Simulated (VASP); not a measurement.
Write the native input for VASP 6.6.1 that does the following.

- Task: single point
- Functional: r2SCAN
- Potentials or basis: VASP PAW PBE potentials, release 64 (Si)
- Cutoff: 520 eV
- k mesh: 13 × 13 × 13
- Occupations: fermi-dirac, width 0.05 eV
- Spin: no spin polarisation
- Dipole correction: no
- Further INCAR settings: ALGO = Normal; EDIFF = 1e-06; NBANDS = 8

Si:

```
CELL_PARAMETERS angstrom
-1.61600 1.61600 1.31147
1.61600 -1.61600 1.31147
1.61600 1.61600 -1.31147
ATOMIC_POSITIONS crystal
Si 0.00000 0.00000 0.00000
```

One way to write it, as run:

POSCAR

```
Si
1.0
   -1.6159957088      1.6159957088      1.3114683088
    1.6159957088     -1.6159957088      1.3114683088
    1.6159957088      1.6159957088     -1.3114683088
Si
1
Direct
    0.0000000000      0.0000000000      0.0000000000
```

INCAR.step1

```
PREC = Accurate
ENCUT = 520
ISMEAR = -1
SIGMA = 0.05
LREAL = False
LASPH = True
NELM = 60
NBANDS = 8
GGA = PE
ALGO = Normal
EDIFF = 1E-4
LWAVE = True
LCHARG = False
```

INCAR.step2

```
PREC = Accurate
ENCUT = 520
EDIFF = 1E-6
ISMEAR = -1
SIGMA = 0.05
LREAL = False
LASPH = True
NELM = 60
ALGO = Normal
ISIF = 2
LWAVE = False
LCHARG = False
METAGGA = R2SCAN
LMIXTAU = True
NBANDS = 8
ISTART = 1
```

KPOINTS

```
regular mesh
0
Gamma
  13 13 13
```

Potentials or basis: VASP PAW PBE potentials, release 64 (Si).

Command:

```bash
$ cat potpaw_PBE.64/Si/POTCAR > POTCAR
$ cp INCAR.step1 INCAR
$ mpirun -np 1 vasp_std > vasp.out
$ cp INCAR.step2 INCAR
$ mpirun -np 1 vasp_std > vasp.out
```

It gave:

```
Pressure               : 1.9 GPa
Band gap on the k mesh : zero (band 2 reaches 21.47 eV, above the bottom of band 3 at 6.98 eV)
```

Caveat: the PAW data sets were made with another functional, which shifts forces and pressure a little.

Wall time 77 s on 1 thread of Intel Xeon 8259CL, on a shared host, peak memory 0.13 GiB.
